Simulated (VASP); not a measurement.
# Tl3C in VASP: further runs

The runs below take Tl3C through single point, with PBEsol.

All numbers are computed with VASP 6.6.1; they aren't measurements. Logs are shortened: lines on timing, memory, paths and dates and some standing lists are left out, and cuts for length are marked.

## Step 1: The cell of the first run

The cell holds a slab with vacuum, 4 atoms: a = 3.335 Å, b = 3.335 Å, c = 24.446 Å, α = 90.00°, β = 90.00°, γ = 109.47°.

## Step 2: Single point, PBEsol

Contents of INCAR:

```
SYSTEM = Tl3C
PREC = Accurate
ENCUT = 520
EDIFF = 1E-7
ISMEAR = 0
SIGMA = 0.1
LREAL = .False.
LASPH = .True.
NELM = 100
ALGO = Normal
ISIF = 2
LWAVE = .False.
LCHARG = .False.
LDIPOL = .True.
IDIPOL = 3
DIPOL = 0.5 0.5 0.509
GGA = PS
NBANDS = 30
```

Contents of KPOINTS:

```
Automatic mesh
0
Gamma
  9 9 1
  0 0 0
```

Contents of POSCAR:

```
Tl3C
1.0
    3.3348130646      0.0000000000      0.0000000000
   -1.1116043549      3.1440919093      0.0000000000
    0.0000000000      0.0000000000     24.4457269306
Tl C
3 1
Direct
    0.5000000000      0.5000000000      0.3477090301
    0.0000000000      0.0000000000      0.4590930553
    0.5000000000      0.5000000000      0.5704770805
    0.5000000000      0.5000000000      0.6591063085
```

Potentials or basis: VASP PAW PBE potentials, release 64 (Tl_d, C).

On the command line:

```sh
cat potpaw_PBE.64/Tl_d/POTCAR potpaw_PBE.64/C/POTCAR > POTCAR
mpirun -np 1 vasp_std > vasp.out
```

OUTCAR:

```text
SYSTEM = Tl3C
   PREC = Accurate
   ENCUT = 520
   EDIFF = 1E-7
   ISMEAR = 0
   LREAL = .False.
   LASPH = .True.
   NELM = 100
   ISIF = 2
   GGA = PS

 ion  position               nearest neighbor table
   1  0.500  0.500  0.348-   2 3.33   2 3.33   2 3.85   2 3.85
   2  0.000  0.000  0.459-   3 3.33   3 3.33   1 3.33   1 3.33   3 3.85   3 3.85   1 3.85   1 3.85

   3  0.500  0.500  0.570-   4 2.17   2 3.33   2 3.33   2 3.85   2 3.85
   4  0.500  0.500  0.659-   3 2.17

  LATTYP: Found a base centered orthorhombic cell.
 ALAT       =     3.8507104411
 B/A-ratio  =     1.4142135624
 C/A-ratio  =     6.3483679972

  Lattice vectors:

 A1 = (   3.3348130646,   0.0000000000,   0.0000000000)
 A2 = (  -1.1116043549,   3.1440919093,   0.0000000000)
 A3 = (   0.0000000000,   0.0000000000,  24.4457269306)

Analysis of symmetry for initial positions (statically):
=====================================================================
 Subroutine PRICEL returns:
 Original cell was already a primitive cell.

 Routine SETGRP: Setting up the symmetry group for a
 base centered orthorhombic supercell.

 Subroutine GETGRP returns: Found  4 space group operations
 (whereof  4 operations were pure point group operations)
 out of a pool of  8 trial point group operations.

The static configuration has the point symmetry C_2v.

Analysis of symmetry for dynamics (positions and initial velocities):
=====================================================================
 Subroutine PRICEL returns:
 Original cell was already a primitive cell.

 Routine SETGRP: Setting up the symmetry group for a
 base centered orthorhombic supercell.

 Subroutine GETGRP returns: Found  4 space group operations
 (whereof  4 operations were pure point group operations)
 out of a pool of  8 trial point group operations.

The dynamic configuration has the point symmetry C_2v.

 Subroutine INISYM returns: Found  4 space group operations
 (whereof  4 operations are pure point group operations),
 and found     1 'primitive' translations

----------------------------------------------------------------------------------------

                                     Primitive cell

  volume of cell :     256.3124

  direct lattice vectors                    reciprocal lattice vectors
     3.334813065  0.000000000  0.000000000     0.299866883  0.106018953  0.000000000
    -1.111604355  3.144091909  0.000000000     0.000000000  0.318056860  0.000000000
     0.000000000  0.000000000 24.445726931     0.000000000  0.000000000  0.040906945

  length of vectors
     3.334813065  3.334813065 24.445726931     0.318056860  0.318056860  0.040906945

  position of ions in fractional coordinates (direct lattice)
     0.500000000  0.500000000  0.347709030
     0.000000000  0.000000000  0.459093055
     0.500000000  0.500000000  0.570477080
     0.500000000  0.500000000  0.659106309

  ion indices of the primitive-cell ions
   primitive index   ion index
                 1           1
                 2           2
                 3           3
                 4           4

----------------------------------------------------------------------------------------

 KPOINTS: Automatic mesh

Automatic generation of k-mesh.
 Grid dimensions read from file:
 generate k-points for:    9    9    1

 Generating k-lattice:

  Cartesian coordinates                     Fractional coordinates (reciprocal lattice)
     0.033318543  0.011779884  0.000000000     0.111111111  0.000000000  0.000000000
     0.000000000  0.035339651  0.000000000     0.000000000  0.111111111  0.000000000
     0.000000000  0.000000000  0.040906945     0.000000000  0.000000000  1.000000000

  Length of vectors
     0.035339651  0.035339651  0.040906945

  Shift w.r.t. Gamma in fractional coordinates (k-lattice)
     0.000000000  0.000000000  0.000000000

 Subroutine IBZKPT returns following result:
 ===========================================

 Found     25 irreducible k-points:

 Following reciprocal coordinates:
            Coordinates               Weight
  0.000000  0.000000  0.000000      1.000000
  0.111111  0.000000  0.000000      4.000000
  0.222222  0.000000  0.000000      4.000000
  0.333333  0.000000  0.000000      4.000000
  0.444444  0.000000  0.000000      4.000000
  0.111111  0.111111  0.000000      2.000000
[... 16 lines left out ...]
 -0.333333  0.333333  0.000000      2.000000
  0.444444  0.444444  0.000000      2.000000
   k-points           NKPTS =     25   k-points in BZ     NKDIM =     25   number of bands    NBANDS=     30
   number of dos      NEDOS =    301   number of ions     NIONS =      4
   total plane-waves  NPLWV = 150528
   dimension x,y,z NGX =    28 NGY =   28 NGZ =  192
   dimension x,y,z NGXF=    56 NGYF=   56 NGZF=  384
   ions per type =               3   1
   NGX,Y,Z   is equivalent  to a cutoff of  13.96, 13.96, 13.06 a.u.
   NGXF,Y,Z  is equivalent  to a cutoff of  27.92, 27.92, 26.11 a.u.
 SYSTEM =  Tl3C
   PREC   = accura    normal or accurate (medium, high low for compatibility)
   ISTART =      0    job   : 0-new  1-cont  2-samecut
   ICHARG =      2    charge: 1-file 2-atom 10-const
   ISPIN  =      1    spin polarized calculation?
   LNONCOLLINEAR =      F non collinear calculations
   LSORBIT =      F    spin-orbit coupling
   LASPH  =      T    aspherical Exc in radial PAW
   ENCUT  =  520.0 eV  38.22 Ry    6.18 a.u.   6.20  6.20 45.45*2*pi/ulx,y,z
   NELM   =    100;   NELMIN=  2; NELMDL= -5     # of ELM steps
   EDIFF  = 0.1E-06   stopping-criterion for ELM
   LREAL  =      F    real-space projection
   EDIFFG = 0.1E-05   stopping-criterion for IOM
   NSW    =      0    number of steps for IOM
   IBRION =     -1    ionic relax: 0-MD 1-quasi-New 2-CG
   NFREE  =      0    steps in history (QN), initial steepest desc. (CG)
   ISIF   =      2    stress and relaxation
   ISYM   =      2    0-nonsym 1-usesym 2-fastsym
   POTIM  = 0.5000    time-step for ionic-motion
   TEBEG  =    0.0;   TEEND  =   0.0 temperature during run
   PSTRESS=    0.0 pullay stress
   NELECT =      43.0000    total number of electrons
   NUPDOWN=      -1.0000    fix difference up-down
   EMIN   =  10.00;   EMAX   =-10.00  energy-range for DOS
   EFERMI =   0.00;   METHOD = LEGACY
   ISMEAR =     0;   SIGMA  =   0.10  broadening in eV -4-tet -1-fermi 0-gaus
   EFERMI_NEDOS =   21; number of points for ismear=-14 and -15
   IALGO  =     38    algorithm
   IMIX   =      4    mixing-type and parameters
     AMIX     =   0.40;   BMIX     =  1.00
     AMIX_MAG =   1.60;   BMIX_MAG =  1.00
  volume/ion in A,a.u.               =      64.08       432.42
  Fermi-wavevector in a.u.,A,eV,Ry     =   0.902903  1.706239 11.091929  0.815234
  Thomas-Fermi vector in A             =   2.026163
   LORBIT       =      0    0 simple, 1 ext, 2 COOP (PROOUT), +10 PAW based schemes
   GGA     = PS    functional components
   LHFCALC =     F    Hartree Fock is set to
   AEXX    =    0.0000 exact exchange contribution
   IVDW    =     0    specifies the selected vdW correction
   LEPSILON=     F    determine dielectric tensor
   LRPA    =     F    only Hartree local field effects (RPA)
 non-spin polarized calculation
 Gauss-broadening in eV      SIGMA  =   0.10
  energy-cutoff  :      520.00
  volume of cell :      256.31
 maximum number of plane-waves:      6931
 NGX is ok and might be reduce to    28
   NGX = 13   NGY = 13   NGZ = 91

 number of electron      43.0000001 magnetization

 dipolmoment           0.000000      0.000000      0.179565 electrons x Angstroem

 Free energy of the ion-electron system (eV)
  ---------------------------------------------------
  ext. energy  EPLUGINS =         0.00000000
  ---------------------------------------------------
  free energy    TOTEN  =       -10.41430633 eV

  energy without entropy =      -10.39432542  energy(sigma->0) =      -10.40431587

 E-fermi :  -0.8175     XC(G=0):  -4.5789

 val. band max:       -0.8423696631   @ k =  -0.4444   0.4444   0.0000
 cond. band min:      -0.7798807400   @ k =  -0.4444   0.4444   0.0000
 fundamental gap:      0.0624889231
 Fermi energy:        -0.8174866729

 k-point     1 :       0.0000    0.0000    0.0000
  band No.  band energies     occupation
      1     -13.2435      2.00000
      2     -12.7593      2.00000
      3     -12.7255      2.00000
      4     -12.6929      2.00000
      5     -12.5529      2.00000
      6     -12.5369      2.00000
[... 22 lines left out ...]
     29       5.7714      0.00000
     30       6.7047      0.00000

 k-point     2 :       0.1111    0.0000    0.0000
  band No.  band energies     occupation
      1     -13.2253      2.00000
      2     -12.7465      2.00000
      3     -12.6777      2.00000
      4     -12.6644      2.00000
      5     -12.5536      2.00000
      6     -12.5025      2.00000
[... 22 lines left out ...]
     29       5.7330      0.00000
     30       6.1450      0.00000

 k-point     3 :       0.2222    0.0000    0.0000
  band No.  band energies     occupation
      1     -13.1833      2.00000
      2     -12.7508      2.00000
      3     -12.6311      2.00000
      4     -12.5802      2.00000
      5     -12.5725      2.00000
      6     -12.4943      2.00000
[... 22 lines left out ...]
     29       5.0703      0.00000
     30       5.9289      0.00000

 k-point     4 :       0.3333    0.0000    0.0000
  band No.  band energies     occupation
      1     -13.1415      2.00000
      2     -12.7729      2.00000
      3     -12.6416      2.00000
      4     -12.6207      2.00000
      5     -12.6058      2.00000
      6     -12.5078      2.00000
[... 616 lines left out ...]
     29       3.6541      0.00000
     30       4.7768      0.00000

 k-point    23 :      -0.3333    0.3333    0.0000
  band No.  band energies     occupation
      1     -13.0627      2.00000
      2     -12.6434      2.00000
      3     -12.6016      2.00000
      4     -12.5944      2.00000
      5     -12.5368      2.00000
      6     -12.4960      2.00000
[... 22 lines left out ...]
     29       3.9193      0.00000
     30       5.0258      0.00000

 k-point    24 :       0.4444    0.4444    0.0000
  band No.  band energies     occupation
      1     -13.0144      2.00000
      2     -12.7065      2.00000
      3     -12.6897      2.00000
      4     -12.6394      2.00000
      5     -12.6012      2.00000
      6     -12.5322      2.00000
[... 22 lines left out ...]
     29       3.4381      0.00000
     30       5.1895      0.00000

 [... further k-points ...]

------------------------ aborting loop because EDIFF is reached ----------------------------------------

 vacuum level on the upper side and lower side of the slab       (xc-potential included)         1.510        -1.524

  FORCE on cell =-STRESS in cart. coord.  units (eV):
  Direction    XX          YY          ZZ          XY          YZ          ZX
  --------------------------------------------------------------------------------------
  -------------------------------------------------------------------------------------
  Total       -1.5424301     -1.6719999     -1.0314591     -0.1832394      0.0000000      0.0000000
  in kB       -9.6415398    -10.4514645     -6.4475230     -1.1454066      0.0000000      0.0000000
  external PRESSURE =      -8.8468424 kB  Pullay stress =       0.0000000 kB

 VOLUME and BASIS-vectors are now :
 -----------------------------------------------------------------------------
  energy-cutoff  :      520.00
  volume of cell :      256.31
      direct lattice vectors                 reciprocal lattice vectors
     3.334813065  0.000000000  0.000000000     0.299866883  0.106018953  0.000000000
    -1.111604355  3.144091909  0.000000000     0.000000000  0.318056860  0.000000000
     0.000000000  0.000000000 24.445726931     0.000000000  0.000000000  0.040906945

 POSITION                                       TOTAL-FORCE (eV/Angst)
 -----------------------------------------------------------------------------------
      1.11160      1.57205      8.50000        -0.000000      0.000000      0.096454
      0.00000      0.00000     11.22286        -0.000000      0.000000      0.170340
      1.11160      1.57205     13.94573        -0.000000      0.000000     -0.265213
      1.11160      1.57205     16.11233         0.000000      0.000000     -0.001581
 -----------------------------------------------------------------------------------
    total drift:                                0.000000      0.000000     -0.000136

  FREE ENERGIE OF THE ION-ELECTRON SYSTEM (eV)
  ---------------------------------------------------
  free  energy   TOTEN  =       -10.4143063280 eV

  energy  without entropy=      -10.3943254189  energy(sigma->0) =      -10.40431587

 vacuum level on the upper side and lower side of the slab         5.604         2.505
```

Run time: 4 min. Hardware: 1 thread of Intel Xeon 6975P-C (Granite Rapids), shared host; peak memory 0.47 GiB.

What came out:

```
Free energy            : -10.4143 eV
Largest force          : 0.265 eV/Å
Band gap on the k mesh : zero (an odd number of electrons rules out a gap without spin polarisation)
```

Forces on the atoms (eV/Å):
```
Tl   0.000  0.000  0.096
Tl   0.000  0.000  0.170
Tl   0.000  0.000 -0.265
C    0.000  0.000 -0.002
```

Caveat: the PAW data sets were made with another functional, which shifts forces and pressure a little; spin-orbit coupling is left out, which moves the levels of the heavy elements.

## Step 3: Single point, PBEsol

Contents of INCAR:

```
SYSTEM = Tl3C
ALGO     = Normal         ! electronic algorithm
DIPOL    = 0.5 0.5 0.495
EDIFF    = 1E-7           ! SCF threshold, eV
ENCUT    = 520            ! plane-wave cutoff, eV
GGA      = PS             ! functional
IDIPOL   = 3            
ISIF     = 2              ! what is computed and relaxed
ISMEAR   = 0              ! smearing method
LASPH    = .True.         ! aspherical terms in the spheres
LCHARG   = .False.        ! write CHGCAR
LDIPOL   = .True.       
LREAL    = .False.        ! projectors in reciprocal space
LWAVE    = .False.        ! write WAVECAR
NBANDS   = 30             ! bands
NELM     = 60             ! most SCF steps
PREC     = Accurate       ! precision mode
SIGMA    = 0.1            ! smearing width, eV
```

Contents of KPOINTS:

```
k-points
0
Gamma
  9 9 1
  0 0 0
```

POSCAR: that of step 2 with these lines changed.

```diff
@@ -11,2 +11,2 @@
     0.5000000000      0.5000000000      0.5704770805
-    0.5000000000      0.5000000000      0.6591063085
+    1.0000000000      1.0000000000      0.6023190737
```

Potentials or basis: VASP PAW PBE potentials, release 64 (Tl_d, C).

On the command line:

```sh
cat potpaw_PBE.64/Tl_d/POTCAR potpaw_PBE.64/C/POTCAR > POTCAR
mpirun -np 1 vasp_std > vasp.out
```

Wall time 4.2 min (1 thread of Intel Xeon 6975P-C (Granite Rapids), shared host); peak memory 0.47 GiB.

The run converged. Its results:

```
Free energy            : -12.0209 eV
Largest force          : 0.080 eV/Å
Band gap on the k mesh : zero (an odd number of electrons rules out a gap without spin polarisation)
```

Forces on the atoms (eV/Å):
```
Tl   0.000  0.000  0.008
Tl   0.000  0.000 -0.063
Tl   0.000  0.000  0.080
C    0.000  0.000 -0.025
```

Levels at points of the mesh, in eV from the Fermi level:
```tsv
k point	band 17	band 18	band 19	band 20	band 21	band 22	band 23	band 24	band 25	band 26
(0.00, 0.00, 0.00)	-9.32	-7.24	-3.74	-0.76	-0.56	0.48	2.01	3.11	4.03	5.12
```

Caveat: the PAW data sets were made with another functional, which shifts forces and pressure a little; spin-orbit coupling is left out, which moves the levels of the heavy elements.

## Step 4: Single point, PBEsol

Contents of INCAR:

```
PREC = Accurate ; ENCUT = 520
EDIFF = 1E-6 ; ISMEAR = 0
SIGMA = 0.1 ; LREAL = False
LASPH = True ; NELM = 60
ALGO = Normal ; ISIF = 2
LWAVE = False ; LCHARG = False
LDIPOL = True ; IDIPOL = 3
DIPOL = 0.5 0.5 0.498 ; GGA = PS
NBANDS = 30
```

Contents of KPOINTS:

```
regular mesh
0
Gamma
  9 9 1
```

POSCAR: that of step 3 with these lines changed.

```diff
@@ -11,2 +11,2 @@
     0.5000000000      0.5000000000      0.5704770805
-    1.0000000000      1.0000000000      0.6023190737
+    1.0000000000      1.0000000000      0.6145911571
```

On the command line:

```sh
cat potpaw_PBE.64/Tl_d/POTCAR potpaw_PBE.64/C/POTCAR > POTCAR
mpirun -np 1 vasp_std > vasp.out
```

Run time: 3 min. Hardware: 1 thread of Intel Xeon 6975P-C (Granite Rapids), shared host; peak memory 0.47 GiB.

It converged, with:

```
Free energy            : -11.9089 eV
Largest force          : 0.708 eV/Å
Band gap on the k mesh : zero (an odd number of electrons rules out a gap without spin polarisation)
```

Forces in eV/Å, atoms in the order of the input:
```
Tl   0.000  0.000 -0.026
Tl   0.000  0.000  0.042
Tl   0.000  0.000  0.692
C    0.000  0.000 -0.708
```

Levels at points of the mesh, in eV from the Fermi level:
```tsv
k point	band 19	band 20	band 21	band 22	band 23	band 24
(0.00, 0.00, 0.00)	-4.18	-0.81	-0.03	0.89	1.52	3.13
```

Caveat: the PAW data sets were made with another functional, which shifts forces and pressure a little; spin-orbit coupling is left out, which moves the levels of the heavy elements.

[end of part 1 of 2]

The gap in the log of VASP goes by the Fermi energy; the results here count the filled bands.